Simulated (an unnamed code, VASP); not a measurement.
## CsGeI3 in two plane-wave programs

Wanted: the spread between two codes on one cell, functional and k mesh.

Main program and level: unnamed code; plane waves, with VASP 6.6.1 beside it; single point at LDA.

### Step 1. Starting point

Symmetry: Cm, No. 8, monoclinic system. The conventional cell has a = 8.707 Å, b = 8.448 Å, c = 6.128 Å, α = 90.00°, β = 93.03°, γ = 90.00°. Nearest to Cs lie 12 I at 4.22 to 4.40 Å. I has 2 Ge at 2.75 to 3.42 Å and 4 Cs at 4.22 to 4.36 Å nearest. Nearest to I lie 2 Ge at 2.74 to 3.37 Å and 4 Cs at 4.22 to 4.40 Å. Nearest to Ge lie 5 I at 2.74 to 3.37 Å. Farther neighbours and most contacts between anions are not listed.

As a file:

```cif
data_structure
_symmetry_space_group_name_H-M 'Cm'
_symmetry_Int_Tables_number 8
_cell_length_a 8.7067
_cell_length_b 8.4484
_cell_length_c 6.1281
_cell_angle_alpha 90.000
_cell_angle_beta 93.033
_cell_angle_gamma 90.000
_cell_volume 450.14
loop_
_atom_site_label
_atom_site_type_symbol
_atom_site_symmetry_multiplicity
_atom_site_Wyckoff_symbol
_atom_site_fract_x
_atom_site_fract_y
_atom_site_fract_z
_atom_site_occupancy
Cs1 Cs 2 a 0.41074 0.50000 0.58964 1
I1 I 2 a 0.91159 0.50000 0.58176 1
I2 I 4 b 0.16540 0.24554 0.09122 1
Ge1 Ge 2 a 0.87088 0.50000 0.13415 1
```

### Step 2. VASP: single point, LDA

A single point gives forces, pressure and levels at one fixed geometry, so differences don't come from the geometry; what else differs is listed under the comparison.

Lines of VASP's logs that name or quote its potential files are left out.

INCAR

```
SYSTEM = CsGeI3
PREC = Accurate
ENCUT = 410
EDIFF = 1E-07
NELM = 100
ISMEAR = 0
SIGMA = 0.01
LREAL = .FALSE.
ALGO = Normal
GGA = CA
NBANDS = 28
LORBIT = 11
LWAVE = .FALSE.
LCHARG = .FALSE.
KPAR = 2
```

POSCAR

```
CsGeI3
1.0
    4.3533663492     -4.2241864609      0.0000000000
    4.3533663492      4.2241864609      0.0000000000
   -0.3242691599      0.0000000000      6.1194964228
Cs I Ge
1 3 1
Direct
    0.9107382328      0.9107382328      0.5896365701
    0.4115936613      0.4115936613      0.5817646807
    0.9198528914      0.4109385272      0.0912227622
    0.4109385272      0.9198528914      0.0912227622
    0.3708766872      0.3708766872      0.1341532247
```

KPOINTS

```
Automatic mesh
0
Gamma
4 4 4
0 0 0
```

PAW data sets: Cs_sv, I and Ge_d (PBE family, release 64).

Launch:

```
> mpirun -np 2 vasp_std
```

Numbers of over 12 decimals in the logs are rounded to 6 here.

The log of the run:

```text
[banner, memory and clock lines left out]
running    2 mpi-ranks, on    1 nodes
 distrk:  each k-point on    1 cores,    2 groups
 distr:  one band on    1 cores,    1 groups

 POSCAR found type information on POSCAR CsI Ge
 POSCAR found :  3 types and       5 ions
|                                                                             |
|               ----> ADVICE to this user running VASP <----                  |
|                                                                             |
|     You enforced a specific xc type in the INCAR file but a different       |
|     [... a line on the potential file left out ...]
|     I HOPE YOU KNOW WHAT YOU ARE DOING!                                     |
|                                                                             |

 LDA part: xc-table for (Slater(with rela. corr.)+CA(PZ))
 , standard interpolation
 POSCAR, INCAR and KPOINTS ok, starting setup
 FFT: planning ... GRIDC
 FFT: planning ... GRID_SOFT
 FFT: planning ... GRID
 WAVECAR not read
 entering main loop
       N       E                     dE             d eps       ncg     rms          rms(c)
DAV:   1     0.331930530135E+03    0.33193E+03   -0.16330E+04  1524   0.154E+03
DAV:   2     0.306155930828E+02   -0.30131E+03   -0.29110E+03  1624   0.372E+02
DAV:   3    -0.144849897437E+02   -0.45101E+02   -0.44844E+02  1564   0.128E+02
DAV:   4    -0.164146813772E+02   -0.19297E+01   -0.19263E+01  1780   0.331E+01
DAV:   5    -0.164764233197E+02   -0.61742E-01   -0.61736E-01  2052   0.523E+00    0.467E+00
DAV:   6    -0.163093122358E+02    0.16711E+00   -0.27996E-01  1792   0.351E+00    0.309E+00
DAV:   7    -0.162861902237E+02    0.23122E-01   -0.16370E-01  1612   0.177E+00    0.751E-01
DAV:   8    -0.162842721642E+02    0.19181E-02   -0.21638E-02  1620   0.113E+00    0.246E-01
DAV:   9    -0.162842321583E+02    0.40006E-04   -0.18215E-03  1628   0.323E-01    0.472E-02
DAV:  10    -0.162842328867E+02   -0.72848E-06   -0.15073E-04  1772   0.671E-02    0.311E-02
DAV:  11    -0.162842304982E+02    0.23885E-05   -0.39128E-05  1656   0.396E-02    0.126E-02
DAV:  12    -0.162842295539E+02    0.94433E-06   -0.82923E-06  1660   0.124E-02    0.667E-03
DAV:  13    -0.162842295145E+02    0.39367E-07   -0.68003E-07  1704   0.424E-03
   1 F= -.16284230E+02 E0= -.16284230E+02  d E =-.726771E-17
```

Hardware: 2 MPI ranks of AMD EPYC 9R45 (Zen 5), shared host.

From OUTCAR (step 2):

```text
ion  position               nearest neighbor table
   1  0.911  0.911  0.590-
   2  0.412  0.412  0.582-   5 2.75
   3  0.920  0.411  0.091-   5 2.74
   4  0.411  0.920  0.091-   5 2.74
   5  0.371  0.371  0.134-   3 2.74   4 2.74   2 2.75

  LATTYP: Found a base centered monoclinic cell.
 ALAT       =     8.7067326984
 B/A-ratio  =     0.9703264375
 C/A-ratio  =     0.7038325450
 COS(beta)  =    -0.0529152790

 Subroutine GETGRP returns: Found  2 space group operations
 (whereof  2 operations were pure point group operations)

The static configuration has the point symmetry C_1h.

 Found     24 irreducible k-points:

   k-points           NKPTS =     24   k-points in BZ     NKDIM =     24   number of bands    NBANDS=     28

   dimension x,y,z NGX =    40 NGY =   40 NGZ =   40
   dimension x,y,z NGXF=    80 NGYF=   80 NGZF=   80

   ENCUT  =  410.0 eV  30.13 Ry    5.49 a.u.  10.01 10.01 10.12*2*pi/ulx,y,z

   NELECT =      44.0000    total number of electrons

 k-points in reciprocal lattice and weights: Automatic mesh
   0.00000000  0.00000000  0.00000000       0.016
   0.25000000  0.00000000  0.00000000       0.062
   0.50000000  0.00000000  0.00000000       0.031
   0.25000000  0.25000000  0.00000000       0.031
   0.50000000  0.25000000  0.00000000       0.062
  -0.25000000  0.25000000  0.00000000       0.031
   0.50000000  0.50000000  0.00000000       0.016
   0.00000000  0.00000000  0.25000000       0.031
   0.25000000  0.00000000  0.25000000       0.062
[...]
-0.25000000  0.25000000  0.50000000       0.031
   0.50000000  0.50000000  0.50000000       0.016

 average (electrostatic) potential at core
       1 -49.0915       2 -93.4671       3 -93.4593       4 -93.4593       5 -76.8975

 E-fermi :   1.7880

 k-point     1 :       0.0000    0.0000    0.0000
  band No.  band energies     occupation
    ...
     18       0.0477      2.00000
     19       0.2425      2.00000
     20       0.3448      2.00000
     21       0.3513      2.00000
     22       0.3557      2.00000
     23       4.4378      0.00000
     24       5.0242      0.00000
     25       5.2732      0.00000
     26       5.3125      0.00000
     27       5.5808      0.00000
    ...

 k-point     2 :       0.2500    0.0000    0.0000
  band No.  band energies     occupation
    ...
     18      -0.0507      2.00000
     19       0.0996      2.00000
     20       0.1104      2.00000
     21       0.2811      2.00000
     22       0.3668      2.00000
     23       4.8356      0.00000
     24       5.1347      0.00000
     25       5.4403      0.00000
     26       5.7100      0.00000
     27       5.8350      0.00000
    ...

 k-point     3 :       0.5000    0.0000    0.0000
  band No.  band energies     occupation
    ...
     18      -0.1882      2.00000
     19      -0.0370      2.00000
     20       0.0325      2.00000
     21       0.2318      2.00000
     22       0.7317      2.00000
     23       3.5720      0.00000
     24       5.5994      0.00000
     25       6.1452      0.00000
     26       6.2337      0.00000
     27       6.4080      0.00000
    ...

  Total       -2.0994708     -2.1978185     -2.3794072      0.0000000      0.0000000     -0.0236800
  in kB      -14.9453623    -15.6454630    -16.9381269      0.0000000      0.0000000     -0.1685695
  external PRESSURE =     -15.8429841 kB  Pullay stress =       0.0000000 kB

  energy-cutoff  :      410.00
  volume of cell :      225.07
      direct lattice vectors                 reciprocal lattice vectors
     4.353366349 -4.224186461  0.000000000     0.114853647 -0.118365987  0.006086039
     4.353366349  4.224186461  0.000000000     0.114853647  0.118365987  0.006086039
    -0.324269160  0.000000000  6.119496423     0.000000000  0.000000000  0.163412139

 POSITION                                       TOTAL-FORCE (eV/Angst)
 -----------------------------------------------------------------------------------
      7.73835      0.00000      3.60828        -0.004160      0.000000      0.003159
      3.39499      0.00000      3.56011        -0.007354      0.000000      0.033434
      5.76384     -2.14975      0.55824        -0.033289      0.032836     -0.001312
      5.76384      2.14975      0.55824        -0.033289     -0.032836     -0.001312
      3.18562      0.00000      0.82095         0.078091      0.000000     -0.033970
 -----------------------------------------------------------------------------------
    total drift:                                0.000928      0.000000     -0.001332

  FREE ENERGIE OF THE ION-ELECTRON SYSTEM (eV)
  ---------------------------------------------------
  free  energy   TOTEN  =       -16.2842295145 eV

  energy  without entropy=      -16.2842295145  energy(sigma->0) =      -16.28422951

 total charge
# of ion       s       p       d       tot
------------------------------------------
    1        1.887   4.663   0.016   6.565
    2        1.513   2.751   0.013   4.277
    3        1.514   2.751   0.013   4.279
    4        1.514   2.751   0.013   4.279
    5        1.342   0.733  10.019  12.094
--------------------------------------------------
tot          7.770  13.650  10.074  31.493

[... 3 further parts left out ...]
```

The PAW data sets were made with PBE, though LDA sets exist; this is a small mismatch.

### Step 3. The unnamed code: single point, LDA

The unnamed code runs on its default PAW (the set named soft_2) files.

The same cell, functional (in two slightly different forms), mesh and smearing now go to the unnamed code, which takes its cutoff from its data sets.

input.yaml

```yaml
crystal:
  lattice:
    - [4.3533663492, -4.2241864609, 0.0]
    - [4.3533663492, 4.2241864609, 0.0]
    - [-0.3242691599, 0.0, 6.1194964228]
  atoms:
    - { symbol: Cs, position: [0.9107382328, 0.9107382328, 0.5896365701] }
    - { symbol: I, position: [0.4115936613, 0.4115936613, 0.5817646807] }
    - { symbol: I, position: [0.9198528914, 0.4109385272, 0.0912227622] }
    - { symbol: I, position: [0.4109385272, 0.9198528914, 0.0912227622] }
    - { symbol: Ge, position: [0.3708766872, 0.3708766872, 0.1341532247] }
hamiltonian:
  xc: lda
  pseudopotentials: { kind: paw }
kpoints:
  mp_grid: { grid: [4, 4, 4] }
scf:
  occupations: { method: gaussian, width: 0.01 }
  n_extra_bands: 5
output:
  forces: true
  stress: true
  eigenvalues: true
```

Launch:

```
> dft run input.yaml --threads 2 --pin off --max-ram 4608MiB --backend cpu --events-out ev --progress --plain --runs-dir out
```

The log of the run:

```text
scf.n_extra_bands = 5 over 37 filled bands (N_el = 74.0): the run solves 42 bands
Engine: dft, x86_64-unknown-linux-gnu
Pseudopotentials: kind: paw
Pseudopotential: Cs, paw, valence charge 9, recommended cutoff 420 eV (normal), Cs.paw
Pseudopotential: I, paw, valence charge 17, recommended cutoff 420 eV (normal), I.paw
Pseudopotential: Ge, paw, valence charge 14, recommended cutoff 420 eV (normal), Ge.paw
Functional definition: SPW92
  exchange = slater_x
  correlation = pw_c
Crystal: 5 atoms, lattice volume = 225.068 Å³
Basis set: ecut = 420 eV, 4405 PW (Γ)
Bands: 42, of which v1, the nominal top of the filled ones, is band 37 counted from 1 (36 counted from 0)
Symmetry: 2 space group operations
Space group: Cm (ITA 8), of the structure as read, at distance tolerance 6.1e-5 Å
k-points: 24 of 64 (time reversal used)
Non-local potential: Cs, projectors of the file, l = 0: 3, l = 1: 2, l = 2: 2, l = 3: 2
Non-local potential: I, projectors of the file, l = 0: 2, l = 1: 2, l = 2: 2, l = 3: 2
Non-local potential: Ge, projectors of the file, l = 0: 2, l = 1: 2, l = 2: 3, l = 3: 1
PAW form: soft (Blöchl's): semilocal exchange-correlation on the pseudo side does not see the compensation charge
PAW frozen core: Cs, regenerated for the run's functional, and the local potential with it (the file was generated under x = pbe(κ = 0.804, μ = 0.219515), c = pbe(β = 0.066725))
PAW frozen core: I, regenerated for the run's functional, and the local potential with it (the file was generated under x = pbe(κ = 0.804, μ = 0.219515), c = pbe(β = 0.066725))
PAW frozen core: Ge, regenerated for the run's functional, and the local potential with it (the file was generated under x = pbe(κ = 0.804, μ = 0.219515), c = pbe(β = 0.066725))
PAW one-centre angular grid: Cs, 194 points (default); XC on 64 Gauss nodes
PAW one-centre angular grid: I, 590 points (default); XC on 64 Gauss nodes
PAW one-centre angular grid: Ge, 590 points (default); XC on 64 Gauss nodes
Initial density: superposition of atomic densities (neutral atoms: chi_scale 0, normalization atom), corrected by the library's trained network
Initial wavefunctions: pseudopotential atomic-orbital guess
Functional: x = slater, c = lda
SCF iter   1: F=—  HF=-31792.105576 eV  |F-HF|=—  |Δ(HF+E_count)|=         —  Δρ=3.73e-3  dr2=1.74e-2  ethr=1.77e-3  ⟨swp⟩=9.9  Hψ=4576  notcnv=0
preconditioner: auto → Resta (q_TF=auto, 2.267 Å⁻¹)  ε∞=3.4  [insulator: Δε(μ)=1.014 eV  Ē_g=9.036 eV  σ=0.010 eV  W_gap=1.00  n_scr=36 (ndim 8)  ℏωp=14.0 eV  f_vac=0.122  D(μ)=0.00/eV (n_scr^D=0)  ε∞_Penn≈3.4]
SCF iter   2: F=—  HF=-31792.098766 eV  |F-HF|=—  |Δ(HF+E_count)|=   6.81e-3  Δρ=2.11e-3  dr2=5.70e-3  ethr=2.35e-5  ⟨swp⟩=4.2  Hψ=2243  notcnv=0  defer=24
SCF iter   3: F=—  HF=-31792.098469 eV  |F-HF|=—  |Δ(HF+E_count)|=   2.96e-4  Δρ=5.03e-4  dr2=8.02e-4  ethr=7.70e-6  ⟨swp⟩=3.6  Hψ=2078  notcnv=0  defer=24
SCF iter   4: F=—  HF=-31792.098055 eV  |F-HF|=—  |Δ(HF+E_count)|=   4.14e-4  Δρ=1.98e-4  dr2=1.29e-4  ethr=1.08e-6  ⟨swp⟩=2.1  Hψ=1948  notcnv=0  defer=24
SCF iter   5: F=—  HF=-31792.098048 eV  |F-HF|=—  |Δ(HF+E_count)|=   6.88e-6  Δρ=1.00e-4  dr2=2.45e-5  ethr=1.74e-7  ⟨swp⟩=2.0  Hψ=1872  notcnv=0  defer=24
SCF iter   6: F=—  HF=-31792.098000 eV  |F-HF|=—  |Δ(HF+E_count)|=   4.85e-5  Δρ=2.39e-5  dr2=3.04e-6  ethr=3.31e-8  ⟨swp⟩=2.0  Hψ=1875  notcnv=0  defer=24
SCF iter   7: F=—  HF=-31792.098000 eV  |F-HF|=—  |Δ(HF+E_count)|=   1.70e-7  Δρ=5.36e-6  dr2=1.29e-7  ethr=4.11e-9  ⟨swp⟩=2.0  Hψ=1512  notcnv=0  defer=24
SCF iter   8: F=-31792.098000 eV  HF=-31792.098000 eV  |F-HF|=2.86e-9  |Δ(HF+E_count)|=   1.48e-9  Δρ=1.61e-6  dr2=9.12e-9  ethr=1.35e-10  ⟨swp⟩=11.4  Hψ=4337  notcnv=0
SCF 1 converged in 8 iterations: F = -31792.098000 eV  dr2 = 9.12e-9
  greatest PAW one-centre occupation: 1.000 electrons in one spin orbital (limit 2), on the I atom at site 2 (counted from 0), in its partial waves of l = 2
SCF converged after 8 iterations
Free energy (F): -31792.098000 eV
Harris-Foulkes:  -31792.098000 eV  (|F-HF|=2.86e-9)
Internal energy: -31792.098000 eV  (E = F + TS)
E sigma→0 (E₀):  -31792.098000 eV
Fermi energy:    4.789740 eV
--- Per-component energies (eV) ---
  E_band       = -1481.855649
  E_kinetic    = 819.593030
  E_local      = -10351.378523  (includes V_loc(G=0)·N_el)
  E_nonlocal   = 191.245157
  E_hartree    = 5010.991347
  E_xc         = -628.553145
  E_vxc        = -575.745263  (∫ρ·V_xc dr)
  E_paw        = -20817.679983  (= ΣΔE_a)
  E_vpaw       = -1587.550478  (= ΣTr[D̂ρ^β])
  E_aug_tail   = 0.000428  (compensation charges beyond the density's cutoff)
  E_ewald      = -6020.838837
  E_core_change = 4.522528  (= ΣΔE_core)
  E_smearing   = -0.000000  (= −TS)
  E_closure    = 0.000000  (closes the sum)
  Σ components = -31792.098000   (vs F -31792.098000, Δ=0.00e0)
--- Forces (eV/Å), atoms counted from 1 ---
  atom   1  Cs    -0.00397092     0.00000000     0.00296546
  atom   2  I     -0.00881088    -0.00000000     0.00978064
  atom   3  I     -0.01830471     0.01552999     0.00059544
  atom   4  I     -0.01830471    -0.01552999     0.00059544
  atom   5  Ge     0.04946417     0.00000000    -0.01398221
  max |Σ_I F_I| component: 7.29e-5 eV/Å
--- Stress (GPa, compression-positive) ---
       -1.503620      -0.000000      -0.027814
       -0.000000      -1.588849      -0.000000
       -0.027814      -0.000000      -1.708423
  P = ⅓ Tr σ = -1.6003 GPa (-16.003 kbar)
--- Band table (eV; the first three rows and the last of 24) ---
  k-point 0: bands = [... 33 lower, 2.8086, 2.9096, 2.9160, 2.9203, 6.9994, 7.6073, 7.8634, 7.9024, ... 1 higher]
  k-point 1: bands = [... 33 lower, 2.6691, 2.6943, 2.8465, 2.9294, 7.3558, 7.6808, 8.0633, 8.2964, ... 1 higher]
  k-point 2: bands = [... 33 lower, 2.5343, 2.6338, 2.8008, 3.1990, 6.1551, 8.2297, 8.6591, 8.8086, ... 1 higher]
  k-point 23: bands = [... 33 lower, 3.3422, 3.3438, 3.3767, 4.2728, 5.3067, 5.6915, 5.7019, 7.8456, ... 1 higher]
```

It took 5.4 s on 2 threads of Intel Xeon Platinum 8559C (Emerald Rapids), shared host; peak memory 0.58 GiB; 11 s of CPU time.

In the SCF lines HF is the Harris–Foulkes energy and dr2 the Hartree energy of the density residual, in eV; the loop may stop once dr2 is under the threshold and the program's other checks hold. Hψ counts applications of the Hamiltonian.

The run ends at a pressure of -1.60 GPa, with forces up to 0.051 eV/Å.

### Step 4. Side by side

Known differences besides the PAW data sets themselves: the two LDA forms differ slightly; the data sets hold 74 valence electrons in the unnamed code (default PAW (the set named soft_2) files) and 44 in VASP; the cutoff is 420 eV in the unnamed code and 410 eV in VASP; the unnamed code makes its cores anew for this functional, VASP keeps those of its PBE data sets. Total energies have different zeros and are not compared.

Both answers:

| quantity | unnamed code | VASP | difference |
| --- | --- | --- | --- |
| pressure (GPa) | -1.60 | -1.58 | -0.02 |
| gap on the k mesh (eV) | 1.034 | 1.004 | +0.030 |

Forces (eV/Å; atoms numbered as in POSCAR):

| atom | unnamed code x, y, z | VASP x, y, z |
| --- | --- | --- |
| Cs1 | -0.004, 0.000, 0.003 | -0.004, 0.000, 0.003 |
| I2 | -0.009, 0.000, 0.010 | -0.007, 0.000, 0.033 |
| I3 | -0.018, 0.016, 0.001 | -0.033, 0.033, -0.001 |
| I4 | -0.018, -0.016, 0.001 | -0.033, -0.033, -0.001 |
| Ge5 | 0.049, 0.000, -0.014 | 0.078, 0.000, -0.034 |

The forces differ by 14 meV/Å r.m.s., which is 47.0 % of the r.m.s. force of 0.03 eV/Å (both taken over all components). The unnamed code's pressure holds a Pulay correction of 0.02 GPa; VASP's holds none.

### Step 5. What moves the difference

The difference is large enough to ask for its cause, so further runs change the set-up of one program at a time, as the table lists.

| run | r.m.s. force difference (meV/Å) |
| --- | --- |
| as above | 14 |
| cores kept as stored, as VASP does, whose cores stay as stored | 13 |
| unnamed code's larger PAW set (cutoff 650 eV) | 13 |
| norm-conserving potentials (cutoff 1061 eV) | 18 |

Wall times of the further runs, in the table's order: the unnamed code 6.9 s, the unnamed code 16 s and the unnamed code 20 s, on 2 threads of Intel Xeon Platinum 8559C (Emerald Rapids), shared host.

### Step 6. Outcome

| Quantity | Value |
| --- | --- |
| r.m.s. force difference (single point, LDA) | 14 meV/Å |

**Reading.** The r.m.s. force difference is 14 meV/Å (single point, LDA), beyond the 12 meV/Å picked in this series as the mark of a large difference. For single point, LDA: no further run halves the r.m.s. force difference; only the unnamed code's side was varied. 1 further run on this material is not shown. Differences of this kind measure data sets and numerical settings, not the functional's error against experiment.

[Lines on the potential files, build, host, timing and source positions are cut from VASP's logs without a mark.]

[Logs are printed without paths, hosts, clocks, repeated set-up lines and the standing remarks that a program may print on its own settings, such as how far it seeks lower states.]

[Hosts, paths, dates, database ids (printed as entryN), source tags and the programs' standing remarks are cut or masked in the printed files.]
